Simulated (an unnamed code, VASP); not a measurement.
# HfTc in two plane-wave programs, part 2 of 2

Wanted: the spread between two codes on one cell, functional and k mesh. The cell is taken from a series of runs on this material, whose earlier steps may have relaxed, scaled, displaced or heated it; both programs get it as it stands.

VASP 6.6.1 and the unnamed code.

So far: The structure; the unnamed code: zone-centre phonons, PBEsol.

## Step 3: VASP: zone-centre phonons, PBEsol

Level of this step: PBEsol; plane waves and PAW (Hf_pv, Tc_pv) (VASP).

The same cell, functional, mesh and smearing now go to VASP, with its own data sets.

Lines of VASP's logs that name or quote its potential files are left out.

The input, INCAR:

```
SYSTEM = HfTc
PREC = Accurate
ENCUT = 500
EDIFF = 1E-08
NELM = 120
ISMEAR = 1
SIGMA = 0.2
LREAL = .FALSE.
ALGO = Normal
GGA = PS
NBANDS = 17
LASPH = .TRUE.
LORBIT = 11
LWAVE = .FALSE.
LCHARG = .FALSE.
ISIF = 2
IBRION = 8
GGA_COMPAT = .FALSE.
KPAR = 2
```

The input, POSCAR:

```
HfTc
1.0
    3.2267722513      0.0000000000      0.0000000000
    0.0000000000      3.2267722513      0.0000000000
    0.0000000000      0.0000000000      3.2267722513
Hf Tc
1 1
Direct
    0.0000000000      0.0000000000      0.0000000000
    0.5000000000      0.5000000000      0.5000000000
```

The input, KPOINTS:

```
Automatic mesh
0
Gamma
16 16 16
0 0 0
```

PAW data sets: Hf_pv and Tc_pv (PBE family, release 64).

Launch:

```
mpirun -np 2 vasp_std
```

Numbers of over 12 decimals in the logs are rounded to 6 here.

The log of the run:

```text
[banner, memory and clock lines left out]
running    2 mpi-ranks, on    1 nodes
 distrk:  each k-point on    1 cores,    2 groups
 distr:  one band on    1 cores,    1 groups

 POSCAR found type information on POSCAR HfTc
 POSCAR found :  2 types and       2 ions
|                                                                             |
|               ----> ADVICE to this user running VASP <----                  |
|                                                                             |
|     You enforced a specific xc type in the INCAR file but a different       |
|     [... a line on the potential file left out ...]
|     I HOPE YOU KNOW WHAT YOU ARE DOING!                                     |
|                                                                             |

 LDA part: xc-table for (Slater+PW92), standard interpolation
 POSCAR, INCAR and KPOINTS ok, starting setup
 FFT: planning ... GRIDC
 FFT: planning ... GRID_SOFT
 FFT: planning ... GRID
 WAVECAR not read
 entering main loop
       N       E                     dE             d eps       ncg     rms          rms(c)
DAV:   1     0.179196170563E+03    0.17920E+03   -0.13155E+04  5618   0.128E+03
DAV:   2    -0.195461556364E+02   -0.19874E+03   -0.19594E+03  6719   0.353E+02
DAV:   3    -0.236352520467E+02   -0.40891E+01   -0.40569E+01  6734   0.510E+01
DAV:   4    -0.236668389654E+02   -0.31587E-01   -0.31540E-01  6721   0.476E+00
DAV:   5    -0.236671523063E+02   -0.31334E-03   -0.31329E-03  6665   0.431E-01    0.644E+01
DAV:   6    -0.229978983209E+02    0.66925E+00   -0.35205E+00  6064   0.132E+01    0.304E+01
DAV:   7    -0.232538475091E+02   -0.25595E+00   -0.66255E+00  6416   0.122E+01    0.228E+01
DAV:   8    -0.226903445254E+02    0.56350E+00   -0.33157E+00  6266   0.104E+01    0.308E+00
DAV:   9    -0.226886154173E+02    0.17291E-02   -0.49815E-02  6001   0.176E+00    0.176E+00
DAV:  10    -0.226883925523E+02    0.22287E-03   -0.10629E-03  6985   0.205E-01    0.242E-01
DAV:  11    -0.226883943253E+02   -0.17729E-05   -0.54914E-05  6076   0.512E-02    0.669E-02
DAV:  12    -0.226883924015E+02    0.19237E-05   -0.79547E-06  6147   0.228E-02    0.135E-02
DAV:  13    -0.226883925114E+02   -0.10983E-06   -0.10530E-06  6925   0.684E-03    0.487E-03
DAV:  14    -0.226883923767E+02    0.13463E-06   -0.56605E-08  6074   0.183E-03    0.280E-03
DAV:  15    -0.226883924283E+02   -0.51579E-07   -0.16346E-09  3070   0.330E-04    0.169E-04
DAV:  16    -0.226883924282E+02    0.90040E-10   -0.17997E-10  2958   0.103E-04
   1 F= -.22688392E+02 E0= -.22689354E+02  d E =0.288556E-02
 Linear response reoptimize wavefunctions to high precision
DAV:   1    -0.226883924278E+02    0.38517E-09   -0.31759E-11  3029   0.442E-05
DAV:   2    -0.226883924279E+02   -0.25466E-10   -0.71907E-12  2926   0.164E-05
 Linear response DOF=           2
 Linear response progress:
  Degree of freedom:   1/  2
       N       E                     dE             d eps       ncg     rms          rms(c)
RMM:   1    -0.214040204509E+00   -0.21404E+00    0.44627E+00 15103   0.114E+01
RMM:   2    -0.216312351225E+00   -0.22721E-02   -0.39777E-02 20693   0.114E+00    0.637E-01
RMM:   3    -0.215791861200E+00    0.52049E-03   -0.34785E-03 23163   0.246E-01    0.188E-01
RMM:   4    -0.215498424388E+00    0.29344E-03   -0.40658E-04 28792   0.896E-02    0.190E-01
RMM:   5    -0.215185805493E+00    0.31262E-03   -0.46813E-05 27789   0.418E-02    0.354E-02
RMM:   6    -0.215109357764E+00    0.76448E-04   -0.10002E-05 27306   0.172E-02    0.112E-02
RMM:   7    -0.215083732795E+00    0.25625E-04    0.20128E-07 27184   0.744E-03    0.758E-03
RMM:   8    -0.215076803796E+00    0.69290E-05    0.42433E-06 28063   0.354E-03    0.325E-03
RMM:   9    -0.215076337476E+00    0.46632E-06   -0.17595E-06 29730   0.127E-03    0.273E-03
RMM:  10    -0.215076366249E+00   -0.28773E-07   -0.34607E-06 29478   0.484E-04    0.934E-04
RMM:  11    -0.215076177499E+00    0.18875E-06   -0.33031E-06 28096   0.297E-04    0.904E-04
RMM:  12    -0.215076107740E+00    0.69759E-07   -0.23379E-06 29551   0.148E-04    0.192E-04
RMM:  13    -0.215076107237E+00    0.50347E-09   -0.13627E-06 30337   0.855E-05    0.954E-05
RMM:  14    -0.215076108242E+00   -0.10049E-08   -0.81350E-07 28905   0.586E-05    0.742E-05
RMM:  15    -0.215076109790E+00   -0.15486E-08   -0.54378E-07 26610   0.451E-05    0.325E-05
RMM:  16    -0.215076111674E+00   -0.18840E-08   -0.35379E-07 21765   0.386E-05    0.164E-06
RMM:  17    -0.215076112342E+00   -0.66745E-09   -0.26501E-07 18028   0.351E-05    0.415E-06
RMM:  18    -0.215076112343E+00   -0.97157E-12   -0.21201E-07 16738   0.333E-05    0.541E-07
RMM:  19    -0.215076113081E+00   -0.73838E-09   -0.18004E-07 15783   0.323E-05    0.136E-06
RMM:  20    -0.215076113643E+00   -0.56199E-09   -0.16224E-07 15128   0.318E-05    0.473E-07
RMM:  21    -0.215076113897E+00   -0.25393E-09   -0.15115E-07 14249   0.315E-05    0.303E-07
RMM:  22    -0.215076113995E+00   -0.97858E-10   -0.14863E-07 13685   0.313E-05    0.214E-07
RMM:  23    -0.215076114045E+00   -0.49950E-10   -0.14837E-07 13113   0.312E-05    0.926E-08
 first order change of Fermi-energy  -0.22407E-02
 force on displaced ion       1 direction 1 :  -8.424  -0.000   0.000
 Linear response progress:
  Degree of freedom:   2/  2
       N       E                     dE             d eps       ncg     rms          rms(c)
RMM:   1    -0.888045716936E+00   -0.88805E+00   -0.41164E+00 15105   0.351E+01
RMM:   2    -0.987259524104E+00   -0.99214E-01   -0.15053E-01 19817   0.269E+00    0.333E-01
RMM:   3    -0.985799385300E+00    0.14601E-02   -0.32740E-03 21008   0.427E-01    0.197E-01
RMM:   4    -0.984342607867E+00    0.14568E-02   -0.44507E-04 21310   0.182E-01    0.367E-02
RMM:   5    -0.984293037821E+00    0.49570E-04   -0.48363E-05 23038   0.522E-02    0.279E-02
RMM:   6    -0.984256522070E+00    0.36516E-04   -0.85224E-06 23748   0.212E-02    0.169E-02
RMM:   7    -0.984223051098E+00    0.33471E-04   -0.15154E-06 23500   0.888E-03    0.575E-03
RMM:   8    -0.984220937507E+00    0.21136E-05   -0.54429E-07 23731   0.509E-03    0.340E-03
RMM:   9    -0.984225644144E+00   -0.47066E-05   -0.10420E-07 25462   0.175E-03    0.102E-03
RMM:  10    -0.984226823580E+00   -0.11794E-05   -0.53351E-08 26678   0.713E-04    0.374E-04
RMM:  11    -0.984227507894E+00   -0.68431E-06   -0.48246E-08 25791   0.276E-04    0.570E-05
RMM:  12    -0.984227406874E+00    0.10102E-06   -0.39954E-08 27999   0.139E-04    0.660E-05
RMM:  13    -0.984227445247E+00   -0.38373E-07   -0.17519E-08 24821   0.944E-05    0.188E-05
RMM:  14    -0.984227357994E+00    0.87253E-07   -0.18546E-08 27203   0.623E-05    0.768E-06
RMM:  15    -0.984227343624E+00    0.14370E-07    0.11780E-08 24145   0.500E-05    0.236E-06
RMM:  16    -0.984227342245E+00    0.13786E-08   -0.52878E-09 18937   0.432E-05    0.273E-06
 first order change of Fermi-energy   0.29483E-02
 force on displaced ion       2 direction 1 :  -8.428  -0.000   0.000
 Linear response finished
```

From OUTCAR (step 3):

```text
ion  position               nearest neighbor table
   1  0.000  0.000  0.000-   2 2.79   2 2.79   2 2.79   2 2.79   2 2.79   2 2.79   2 2.79   2 2.79

  LATTYP: Found a simple cubic cell.
 ALAT       =     3.2267722513

 Subroutine GETGRP returns: Found 48 space group operations
 (whereof 48 operations were pure point group operations)

The static configuration has the point symmetry O_h .

 Found    165 irreducible k-points:

   k-points           NKPTS =    165   k-points in BZ     NKDIM =    165   number of bands    NBANDS=     17

   dimension x,y,z NGX =    24 NGY =   24 NGZ =   24
   dimension x,y,z NGXF=    48 NGYF=   48 NGZF=   48

   ENCUT  =  500.0 eV  36.75 Ry    6.06 a.u.   5.88  5.88  5.88*2*pi/ulx,y,z

   NELECT =      23.0000    total number of electrons

 k-points in reciprocal lattice and weights: Automatic mesh
   0.00000000  0.00000000  0.00000000       0.000
   0.06250000  0.00000000  0.00000000       0.001
   0.12500000  0.00000000  0.00000000       0.001
   0.18750000  0.00000000  0.00000000       0.001
   0.25000000  0.00000000  0.00000000       0.001
   0.31250000  0.00000000  0.00000000       0.001
   0.37500000  0.00000000  0.00000000       0.001
   0.43750000  0.00000000  0.00000000       0.001
   0.50000000  0.00000000  0.00000000       0.001
[...]
0.50000000  0.50000000  0.43750000       0.001
   0.50000000  0.50000000  0.50000000       0.000

 average (electrostatic) potential at core
       1 -32.7769       2 -70.6708

  Total       -0.2052629     -0.2052629     -0.2052629     -0.0000000      0.0000000     -0.0000000
  in kB       -9.7884976     -9.7884976     -9.7884976     -0.0000000      0.0000000     -0.0000000
  external PRESSURE =      -9.7884976 kB  Pullay stress =       0.0000000 kB

  energy-cutoff  :      500.00
  volume of cell :       33.60
      direct lattice vectors                 reciprocal lattice vectors
     3.226772251  0.000000000  0.000000000     0.309907214  0.000000000  0.000000000
     0.000000000  3.226772251  0.000000000     0.000000000  0.309907214  0.000000000
     0.000000000  0.000000000  3.226772251     0.000000000  0.000000000  0.309907214

 POSITION                                       TOTAL-FORCE (eV/Angst)
 -----------------------------------------------------------------------------------
      0.00000      0.00000      0.00000         0.000000      0.000000      0.000000
      1.61339      1.61339      1.61339         0.000000      0.000000      0.000000
 -----------------------------------------------------------------------------------
    total drift:                                0.000000     -0.000000     -0.000000

 Eigenvectors and eigenvalues of the dynamical matrix
 ----------------------------------------------------

   1 f  =    5.688669 THz    35.742963 2PiTHz  189.753578 cm-1    23.526435 meV
             X         Y         Z           dx          dy          dz
      0.000000  0.000000  0.000000    -0.000000   -0.000000   -0.597031
      1.613386  1.613386  1.613386     0.000000    0.000000    0.802218

   2 f  =    5.688669 THz    35.742963 2PiTHz  189.753578 cm-1    23.526435 meV
             X         Y         Z           dx          dy          dz
      0.000000  0.000000  0.000000     0.597031   -0.000000   -0.000000
      1.613386  1.613386  1.613386    -0.802218    0.000000    0.000000

   3 f  =    5.688669 THz    35.742963 2PiTHz  189.753578 cm-1    23.526435 meV
             X         Y         Z           dx          dy          dz
      0.000000  0.000000  0.000000     0.000000   -0.597031    0.000000
      1.613386  1.613386  1.613386     0.000000    0.802218    0.000000

   4 f/i=    0.000626 THz     0.003934 2PiTHz    0.020886 cm-1     0.002589 meV
             X         Y         Z           dx          dy          dz
      0.000000  0.000000  0.000000    -0.438498   -0.671769    0.000000
      1.613386  1.613386  1.613386    -0.326342   -0.499947    0.000000

   5 f/i=    0.000626 THz     0.003934 2PiTHz    0.020886 cm-1     0.002589 meV
             X         Y         Z           dx          dy          dz
      0.000000  0.000000  0.000000     0.671769   -0.438498   -0.000000
      1.613386  1.613386  1.613386     0.499947   -0.326342    0.000000

   6 f/i=    0.000626 THz     0.003934 2PiTHz    0.020886 cm-1     0.002589 meV
             X         Y         Z           dx          dy          dz
      0.000000  0.000000  0.000000    -0.000000   -0.000000   -0.802218
      1.613386  1.613386  1.613386     0.000000    0.000000   -0.597031

 ELASTIC MODULI CONTR FROM IONIC RELAXATION (kBar)
 Direction    XX          YY          ZZ          XY          YZ          ZX
 --------------------------------------------------------------------------------
 XX           0.0000      0.0000      0.0000      0.0000      0.0000      0.0000
 YY           0.0000      0.0000      0.0000      0.0000      0.0000      0.0000
 ZZ           0.0000      0.0000      0.0000      0.0000      0.0000      0.0000
 XY           0.0000      0.0000      0.0000      0.0000      0.0000      0.0000
 YZ           0.0000      0.0000      0.0000      0.0000      0.0000      0.0000
 ZX           0.0000      0.0000      0.0000      0.0000      0.0000      0.0000
 --------------------------------------------------------------------------------
```

## Step 4: Comparison

Known differences besides the potentials themselves: VASP's run holds the zone centre alone; the data sets hold 41 valence electrons in the unnamed code (on its PAW soft_1 files) and 23 in VASP; the unnamed code makes its cores anew for this functional, VASP keeps those of its PBE data sets. Total energies have different zeros and are not compared.

Both answers:

```csv
quantity,unnamed code,VASP,difference
optical mode 1 to 3 (cm⁻¹),193.1,189.8,+1.77 %
```

Modes are paired by rising frequency, not by their patterns, so a pair may set unlike modes beside each other; they are those without the splitting of longitudinal modes.

## Step 5: Summary of results

* r.m.s. difference of the optical zone-centre modes, each program's sorted by frequency (zone-centre phonons, PBEsol): 3.4 cm⁻¹
* difference in optical mode 1 to 3 (zone-centre phonons, PBEsol): +1.8 %

**Reading.** The r.m.s. difference of the optical zone-centre modes, each program's sorted by frequency is 3.4 cm⁻¹ (zone-centre phonons, PBEsol). The data sets hold unlike numbers of valence electrons (41 in the unnamed code and 23 in VASP), so part of the differences may come from the potentials. Among the rows given in per cent, the largest difference of the zone-centre phonons, PBEsol pair is in optical mode 1 to 3, +1.8 %. How closely two codes agree says nothing of how well the functional describes the real material.

[Lines on the potential files, build, host, timing and source positions are cut from VASP's logs without a mark.]

[Logs are printed without paths, hosts, clocks, repeated set-up lines and the standing remarks that a program may print on its own settings, such as how far it seeks lower states.]

[Hosts, paths, dates, database ids (printed as entryN), source tags and the programs' standing remarks are cut or masked in the printed files.]

[VASP runs that did not converge can be left out without a line of their own.]
